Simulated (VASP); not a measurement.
Pb (fcc): computed properties

Level of theory: PBE GGA, VASP's PBE PAW potentials (set 64) (plane waves; VASP).

```json
{
  "space_group": "Fm-3m (225)",
  "cell": "a = 5.027 Å, b = 5.027 Å, c = 5.027 Å, α = 90.00°, β = 90.00°, γ = 90.00°",
  "volume_per_atom": "31.76 Å³/atom",
  "band gap (over mesh and band path)": "none (metal, semimetal or under 0.01 eV)",
  "hill_bulk_modulus": "41.5 GPa",
  "band_gap_with_spin_orbit_coupling": "none (metallic)",
  "density": "10.83 g/cm³"
}
```

```cif
data_Pb
_chemical_formula_sum 'Pb1'
_space_group_name_H-M_alt 'P 1'
_space_group_IT_number 1
_cell_length_a 3.55454
_cell_length_b 3.55454
_cell_length_c 3.55454
_cell_angle_alpha 60.000
_cell_angle_beta 60.000
_cell_angle_gamma 60.000
loop_
_space_group_symop_operation_xyz
  'x, y, z'
loop_
_atom_site_label
_atom_site_type_symbol
_atom_site_fract_x
_atom_site_fract_y
_atom_site_fract_z
_atom_site_occupancy
Pb1 Pb 0.00000 0.00000 0.00000 1
```

Measured: a 4.902 Å at 0 K (computed value off by +2.5 %), as given by Gábor I. Csonka et al., Physical Review B (2009), arXiv:0903.4037 [low-temperature or extrapolated to 0 K; zero-point anharmonic expansion removed]. Unless said otherwise, spin-orbit coupling is left out, though it shifts the bands of the heavy elements here.

The compound is Pb in the fcc structure. It was relaxed first. Symmetry was kept, so distortions that lower it aren't found.
